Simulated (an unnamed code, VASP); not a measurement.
**Cross-check of Be32C15 (V_C) between VASP and the unnamed code**

Wanted: the spread between two codes on one cell, functional and k mesh. The cell is taken from a series of runs on this material, whose earlier steps may have relaxed, scaled, displaced or heated it; both programs get it as it stands.

Main program and level: unnamed code; plane waves, with VASP 6.6.1 beside it; PBE0.

In doubt: the hybrid run may have settled on a false gap or state, so the values of those runs are not to be relied on; a hybrid run on one k-point, which bears on gaps, levels and energies.

### Step 1. Set-up

The cell holds 47 atoms: 32 Be and 15 C. Cell: a = 7.497 Å, b = 7.497 Å, c = 7.497 Å, α = 109.5°, β = 109.5°, γ = 109.5°. It derives from Be2C (Be2C (Fm-3m)). Nearest the centre at fractional (0.500, 0.250, 0.250): Be11 at 1.95 Å, Be26 at 1.95 Å, Be22 at 1.95 Å, Be5 at 1.95 Å, Be31 at 1.95 Å, Be14 at 1.95 Å, Be10 at 1.95 Å, Be25 at 1.95 Å.

As a file:

```xyz
47
Lattice="-4.3284 4.3284 4.3284 4.3284 -4.3284 4.3284 4.3284 4.3284 -4.3284" Properties=species:S:1:pos:R:3 pbc="T T T"
Be    1.0551    1.0789    7.5540
Be    5.3844    3.2592   -3.2222
Be    1.0568    5.4019    3.2185
Be    5.3828   -1.0748    1.0994
Be    7.5379    1.0275    1.0444
Be    3.2712    3.2588   -1.1098
Be    3.2645    1.0789    1.1074
Be    3.2732   -1.0748    3.2257
Be    5.3911    1.0785    3.2168
Be    1.1181    3.3051    1.0446
Be    1.1177    1.0275    3.2803
Be    5.3916    3.2537    1.1079
Be   -1.0572    5.4018    1.1059
Be   -1.1191    3.3046    3.2806
Be   -1.0552    1.0790    5.4276
Be    3.2645    3.2537    3.2170
Be    3.2707    3.2589   -3.2226
Be   -1.0569    5.4015    3.2183
Be    3.2725   -1.0750    1.0996
Be   -1.0553    1.0789    7.5538
Be    5.3834   -1.0752    3.2257
Be    1.1182    1.0277    1.0442
Be    5.3852    3.2590   -1.1093
Be    5.3917    1.0790    1.1073
Be    3.2093   -1.0235    5.3727
Be    3.2090    5.3557   -1.0478
Be    3.2642    3.2535    1.1074
Be    3.2640    1.0791    3.2171
Be    5.3915    3.2533    3.2172
Be    1.0569    5.4022    1.1056
Be    1.1184    3.3050    3.2807
Be    1.0549    1.0791    5.4277
C    -0.0006    0.0178    0.0336
C     4.3281    2.1662   -2.1661
C    -0.0004    4.3145    4.2913
C     4.3281   -2.1623    2.1624
C     2.1986    4.3461   -2.1660
C     2.1285    2.1663    0.0340
C     2.1290    0.0178    2.1626
C     2.1991   -2.1622    4.3624
C    -0.0004    4.3146    0.0335
C    -0.0004    0.0179    4.2914
C     4.3280    2.1662    2.1625
C    -2.1296    4.3146    2.1624
C    -2.1294    2.1659    4.2908
C     2.1290    4.3147    2.1625
C     2.1286    2.1661    4.2910
```

### Step 2. The unnamed code: single point, PBE0

The unnamed code runs on its default PAW (the set named soft_2) files.

A single point takes one fixed geometry, so differences don't come from the geometry; what else differs is listed under the comparison.

input.yaml

```yaml
crystal:
  checkpoint: "../q0.relax.run"
  host: checkpoint
basis:
  ecutwfc: 420
  xc_grid: 2
hamiltonian:
  xc: pbe0
kpoints:
  mp_grid: { grid: [1, 1, 1] }
scf:
  occupations: { method: fixed }
  max_iter: 80
output:
  forces: true
  charged_corrections:
    epsilon: 6.91
    static_epsilon: 13.71
    defect_position: [0.5, 0.25, 0.25]
  eigenvalues: true
  eigenstates: { localisation: true }
  populations: true
checkpoint:
  read: "../q0.relax.run"
  write: "../q0.hyb.run"
  compress: false
  write_wavefunctions: false
  write_every: 100000
```

On the command line:

```sh
dft run input.yaml --threads 4 --pin off --max-ram 9420MiB --backend cpu --events-out ev --progress --plain --runs-dir out
```

Numbers of over 12 decimals in the logs are rounded to 6 here.

The program printed:

```text
Warning: checkpoint.read: hamiltonian.xc differs: saved pbe, current pbe0; the SCF iterates under this deck's functional from the saved state
crystal.checkpoint: the structure is that of <dir>, a `relax` run, at its step 8: its result, under pbe at a charge of 0 e; 47 atoms read, 0 with a starting moment; this deck's functional is pbe0; crystal.structure_sha256 for this input is
Engine: dft, aarch64-unknown-linux-gnu
Pseudopotentials: kind: paw
Pseudopotential: Be, paw, valence charge 2, recommended cutoff 420 eV (normal), Be.paw
Pseudopotential: C, paw, valence charge 4, recommended cutoff 420 eV (normal), C.paw
Functional definition: PBE0
  parameter a = 0.25
  parameter kappa = 0.804
  parameter beta = 0.066725
  exchange = (1 - a)*pbe_x(kappa = kappa, mu = beta*pi^2/3) + a*exact_x
  correlation = pbe_c(beta = beta)
davidson cushion auto → on  (no smearing: the cushion is to keep the highest requested band from converging to the state above it; pin scf.eigensolver.cushion to override)
Crystal: 47 atoms, lattice volume = 324.370 Å³
Basis set: ecut = 420 eV, 6363 PW (Γ), exchange–correlation on 108×108×108 points (8 copies of the dense FFT grid, shifted against one another)
Bands: 109, of which v1, the nominal top of the filled ones, is band 62 counted from 1 (61 counted from 0)
Symmetry: 1 space group operations
Space group: P1 (ITA 1), of the structure as read, at distance tolerance 6.9e-5 Å
k-points: 1
Non-local potential: Be, projectors of the file, l = 0: 2, l = 1: 2, l = 2: 1
Non-local potential: C, projectors of the file, l = 0: 2, l = 1: 2, l = 2: 1
PAW form: soft (Blöchl's): semilocal exchange-correlation on the pseudo side does not see the compensation charge
PAW frozen core: Be, regenerated for the run's functional, and the local potential with it (the file was generated under x = pbe(κ = 0.804, μ = 0.219515), c = pbe(β = 0.066725))
PAW frozen core: C, regenerated for the run's functional, and the local potential with it (the file was generated under x = pbe(κ = 0.804, μ = 0.219515), c = pbe(β = 0.066725))
PAW one-centre angular grid: Be, 110 points (default); XC on 64 Gauss nodes
PAW one-centre angular grid: C, 110 points (default); XC on 64 Gauss nodes
Initial density: read from a saved state, or passed on in memory by an earlier SCF of this step, an earlier step, the calling program or the single point that the run made first
Initial wavefunctions: pseudopotential atomic-orbital guess
Functional: x = pbe(κ = 0.804, μ = 0.219515), c = pbe(β = 0.066725), warm-up for x = 0.75 pbe(κ = 0.804, μ = 0.219515) + 0.25 exact, c = pbe(β = 0.066725)
iter 1 solved again at ethr=8.61e-8 eV; its pass at ethr=1.00e-1 eV (dr2=1.07e-4 eV) is discarded
SCF iter   1: F=—  HF=-6738.021729 eV  |F-HF|=—  |Δ(HF+E_count)|=         —  Δρ=1.41e-4  dr2=3.83e-5  ethr=8.61e-8  ⟨swp⟩=8.0  Hψ=1080  notcnv=0
preconditioner: auto → none  [insulator: Δε(μ)=0.279 eV  Ē_g=12.787 eV  n_scr=78 (ndim 8)  ℏωp=23.0 eV  f_vac=0.000]
SCF iter   2: F=-6738.021712 eV  HF=-6738.021715 eV  |F-HF|=3.75e-6  |Δ(HF+E_count)|=   1.31e-5  Δρ=6.17e-5  dr2=7.68e-6  ethr=3.09e-8  ⟨swp⟩=2.0  Hψ=240  notcnv=0
SCF 1 stopped early in 2 iterations: F = -6738.021712 eV  dr2 = 7.68e-6
  greatest PAW one-centre occupation: 0.643 electrons in one spin orbital (limit 2), on the C atom at site 37 (counted from 0), in its partial waves of l = 0
the semilocal start has a gap of 0.279 eV: under exact exchange another state, often on complex orbitals, can lie lower than the one that it leads to. A single point with scf.lower_state_search: full and scf.eigensolver.gamma_real: false can look for it
Initial density: handed on by an earlier stage of this run
Initial wavefunctions: those handed on with the density
Functional: x = 0.75 pbe(κ = 0.804, μ = 0.219515) + 0.25 exact, c = pbe(β = 0.066725)
Exchange kernel: α = 0.2500, full range, Wigner–Seitz truncation, v(0) = 1636.9047 eV·Å³, q-mesh 1×1×1, nearest image of the exchange supercell L = 7.50 Å, pair-density grid 30×30×30, without the augmentation charges, whose exchange is taken in its separable form (sized by the pseudopotential files, 45×45×45 at the most)
Frozen-core exchange: fock
SCF iter   1: F=—  HF=-6746.064480 eV  |F-HF|=—  |Δ(HF+E_count)|=         —  Δρ=5.12e-3  dr2=5.06e-2  ethr=6.19e-8  ⟨swp⟩=10.0  Hψ=713  notcnv=0
preconditioner: auto → none  [insulator: Δε(μ)=1.509 eV  Ē_g=15.402 eV  n_scr=78 (ndim 8)  ℏωp=23.0 eV  f_vac=0.000]
SCF iter   2: F=—  HF=-6746.046837 eV  |F-HF|=—  |Δ(HF+E_count)|=   1.76e-2  Δρ=2.38e-3  dr2=1.58e-2  ethr=6.19e-8  ⟨swp⟩=7.0  Hψ=503  notcnv=0
SCF iter   3: F=—  HF=-6746.044798 eV  |F-HF|=—  |Δ(HF+E_count)|=   2.04e-3  Δρ=8.67e-4  dr2=1.57e-2  ethr=6.19e-8  ⟨swp⟩=7.0  Hψ=505  notcnv=0
SCF iter   4: F=—  HF=-6746.041795 eV  |F-HF|=—  |Δ(HF+E_count)|=   3.00e-3  Δρ=6.45e-5  dr2=4.28e-3  ethr=6.19e-8  ⟨swp⟩=5.0  Hψ=456  notcnv=0
SCF iter   5: F=—  HF=-6746.080054 eV  |F-HF|=—  |Δ(HF+E_count)|=   3.83e-2  Δρ=5.67e-4  dr2=1.38e-3  ethr=1.42e-8  ⟨swp⟩=7.0  Hψ=525  notcnv=0
SCF iter   6: F=—  HF=-6746.079618 eV  |F-HF|=—  |Δ(HF+E_count)|=   4.36e-4  Δρ=1.18e-4  dr2=1.88e-4  ethr=1.42e-8  ⟨swp⟩=5.0  Hψ=436  notcnv=0
SCF iter   7: F=—  HF=-6746.080429 eV  |F-HF|=—  |Δ(HF+E_count)|=   8.11e-4  Δρ=1.31e-4  dr2=8.15e-5  ethr=1.42e-8  ⟨swp⟩=5.0  Hψ=386  notcnv=0
[...]
Exchange kernel: α = 0.2500, full range, Wigner–Seitz truncation, v(0) = 1636.9047 eV·Å³, q-mesh 1×1×1, nearest image of the exchange supercell L = 7.50 Å, pair-density grid 30×30×30, without the augmentation charges, whose exchange is taken in its separable form (sized by the pseudopotential files, 45×45×45 at the most)
Frozen-core exchange: fock
SCF iter   1: F=—  HF=-6746.080575 eV  |F-HF|=—  |Δ(HF+E_count)|=         —  Δρ=2.33e-5  dr2=2.78e-6  ethr=1.38e-7  ⟨swp⟩=4.0  Hψ=247  notcnv=0
preconditioner: auto → none  [insulator: Δε(μ)=1.510 eV  Ē_g=15.401 eV  n_scr=78 (ndim 8)  ℏωp=23.0 eV  f_vac=0.000]
SCF iter   2: F=—  HF=-6746.080574 eV  |F-HF|=—  |Δ(HF+E_count)|=   6.43e-7  Δρ=5.25e-6  dr2=4.22e-7  ethr=1.80e-9  ⟨swp⟩=5.0  Hψ=307  notcnv=0
SCF iter   3: F=—  HF=-6746.080576 eV  |F-HF|=—  |Δ(HF+E_count)|=   1.69e-6  Δρ=5.55e-6  dr2=1.57e-7  ethr=2.72e-11  ⟨swp⟩=7.0  Hψ=396  notcnv=0
SCF iter   4: F=—  HF=-6746.080576 eV  |F-HF|=—  |Δ(HF+E_count)|=   3.37e-8  Δρ=9.49e-7  dr2=3.20e-8  ethr=2.72e-11  ⟨swp⟩=3.0  Hψ=337  notcnv=0
SCF iter   5: F=—  HF=-6746.080576 eV  |F-HF|=—  |Δ(HF+E_count)|=   1.14e-7  Δρ=1.17e-6  dr2=1.26e-8  ethr=1.72e-12 (applied; sched 1.30e-12)  ⟨swp⟩=7.0  Hψ=399  notcnv=0
SCF iter   6: F=-6746.080576 eV  HF=-6746.080576 eV  |F-HF|=1.08e-9  |Δ(HF+E_count)|=   1.12e-8  Δρ=5.76e-7  dr2=2.73e-9  ethr=1.60e-12 (applied; sched 1.30e-12)  ⟨swp⟩=7.0  Hψ=370  notcnv=0
SCF 3 converged in 6 iterations: F = -6746.080576 eV  dr2 = 2.73e-9
  Residual-converged pass: ⟨swp⟩=2.0  Hψ=157  notcnv=0  max |occ|·‖R‖ = 1.3e-6 eV (tolerance 1.3e-6 eV)  dr2=2.73e-9  dr2_onsite=1.05e-11  max |Δocc| = 0.0e0
hybrid outer 2: dexx = +2.421e-6 eV, tail = 6.94e-9 eV, Δε = 5.17e-4 eV (about 9.29e-6 eV left of the loop's levels), ΔF = 1.58e-3 eV/Å (tail 1.14e-4)
WARN: the filled states extend beyond the cell (their overlap across the Brillouin zone is 0.030, against 0 in a metal and nearly 1 for localised states). With one k-point a hybrid's gap, moments and forces can then be wrong. Use a denser k-mesh, or a larger cell for a defect
hybrid SCF converged: 2 outer / 14 inner (+2 warm-up), last move |dexx| = 2.42e-6 eV, tail = 6.94e-9 eV
Stability not checked: this state was not tested for a lower state beside it, because the functional holds exact exchange (a hybrid, or Hartree-Fock), whose exchange loop this test does not read (fock_operator; see scf.lower_state_search)
Free energy (F): -6746.080576 eV
Frozen-core exchange: fock
Harris-Foulkes:  -6746.080576 eV  (|F-HF|=1.08e-9)
Internal energy: -6746.080576 eV  (E = F + TS)
E sigma→0 (E₀):  -6746.080576 eV
Fermi energy:    9.860106 eV
--- Per-component energies (eV) ---
  E_band       = 173.577469
  E_kinetic    = 2064.612814
  E_local      = -1444.266445  (includes V_loc(G=0)·N_el)
  E_nonlocal   = 526.746002
  E_hartree    = 477.213711
  E_xc         = -1073.610199
  E_vxc        = -1240.820851  (∫ρ·V_xc dr)
  E_exx        = -277.122819  (= α·E_x^exact, valence–valence)
  E_paw        = -3427.370248  (= ΣΔE_a)
  E_vpaw       = -132.874645  (= ΣTr[D̂ρ^β])
  E_aug_tail   = 0.000099  (compensation charges beyond the density's cutoff)
  E_ewald      = -3591.749668
  E_core_change = -0.533822  (= ΣΔE_core)
  E_smearing   = -0.000000  (= −TS)
  E_closure    = -0.000000  (closes the sum)
  Σ components = -6746.080576   (vs F -6746.080576, Δ=-9.09e-13)
--- Forces (eV/Å), atoms counted from 1 ---
  atom   1  Be    -0.00649039     0.00661480     0.00684829
  atom   2  Be    -0.00604399     0.00378123     0.00687177
  atom   3  Be    -0.01043622    -0.00390234    -0.00589710
  atom   4  Be    -0.00325381    -0.00752280    -0.00786396
  atom   5  Be    -0.08695922    -0.07600189    -0.08854197
  atom   6  Be     0.00965287     0.00458426    -0.00612328
  atom   7  Be    -0.00604557     0.00763550     0.00456861
  atom   8  Be     0.00265762    -0.00827476     0.00687582
  atom   9  Be     0.00827992     0.00898274    -0.00246139
  atom  10  Be     0.08549991     0.07549002    -0.08985993
  atom  11  Be     0.08946652    -0.07508968     0.08948184
  atom  12  Be     0.00448751    -0.00816597     0.00198793
  atom  13  Be     0.00945311    -0.00332318     0.00664342
  atom  14  Be    -0.08497316     0.07612838     0.08926567
  atom  15  Be     0.00288529     0.00655450    -0.00674599
  atom  16  Be    -0.00532418    -0.00952445    -0.00260091
  atom  17  Be     0.00952116     0.00363888     0.00801380
  atom  18  Be     0.00869166    -0.00155324    -0.00449882
  atom  19  Be     0.00611872    -0.00733977    -0.01009286
  atom  20  Be     0.00415932     0.00854588     0.00879032
  atom  21  Be    -0.00507674    -0.00650517     0.00728727
  atom  22  Be     0.08642488    -0.07731480    -0.08746439
  atom  23  Be    -0.01076239     0.00281211    -0.00762622
  atom  24  Be     0.00577789     0.00751888     0.00463319
[...]
atom  40  C      0.04286551     0.00036428     0.03979828
  atom  41  C      0.00084495    -0.04580764     0.03976477
  atom  42  C     -0.00047485     0.04210713    -0.03946675
  atom  43  C     -0.00246656     0.00038760    -0.00362415
  atom  44  C      0.03839320    -0.04389600     0.00034989
  atom  45  C      0.04195485     0.00432158    -0.03886903
  atom  46  C     -0.03866054    -0.04302250    -0.00232376
  atom  47  C     -0.04468003     0.00201815    -0.04268184
  max |Σ_I F_I| component: 8.68e-6 eV/Å
--- Band table (eV) ---
  k-point 0: bands = [... 58 lower, 7.5982, 7.6380, 7.6383, 9.8601, 11.3704, 11.8562, 12.4152, 12.5973, ... 43 higher]
--- Löwdin populations: 47 sites ---
  site symbol       q [e]
     0     Be      0.5579
     1     Be      0.5552
     2     Be      0.5552
     3     Be      0.5579
     4     Be      0.6547
     5     Be      0.5552
     6     Be      0.5579
     7     Be      0.5579
     8     Be      0.5578
     9     Be      0.6547
    10     Be      0.6548
    11     Be      0.5579
    12     Be      0.5552
    13     Be      0.6546
    14     Be      0.5579
    15     Be      0.5579
    16     Be      0.5552
    17     Be      0.5552
    18     Be      0.5579
    19     Be      0.5578
    20     Be      0.5579
    21     Be      0.6546
    22     Be      0.5552
    23     Be      0.5578
[...]
39      C      6.2607
    40      C      6.2890
    41      C      6.2889
    42      C      6.2941
    43      C      6.2895
    44      C      6.2607
    45      C      6.2895
    46      C      6.2607
  spilling = 0.089963 (of n_electrons = 124.000000)
```

It took 13 s on 4 threads of Arm Neoverse V1, shared host; peak memory 0.71 GiB.

The column dr2 measures how far the density is from self-consistency, as an energy; F and HF (Harris–Foulkes) agree once it is small.

[end of part 1 of 2]

[Lines on the potential files, build, host, timing and source positions are cut from VASP's logs without a mark.]

[Logs are printed without paths, hosts, clocks, repeated set-up lines and the standing remarks that a program may print on its own settings, such as how far it seeks lower states.]

[Hosts, paths, dates, database ids (printed as entryN), source tags and the programs' standing remarks are cut or masked in the printed files.]

[VASP runs that did not converge can be left out without a line of their own.]
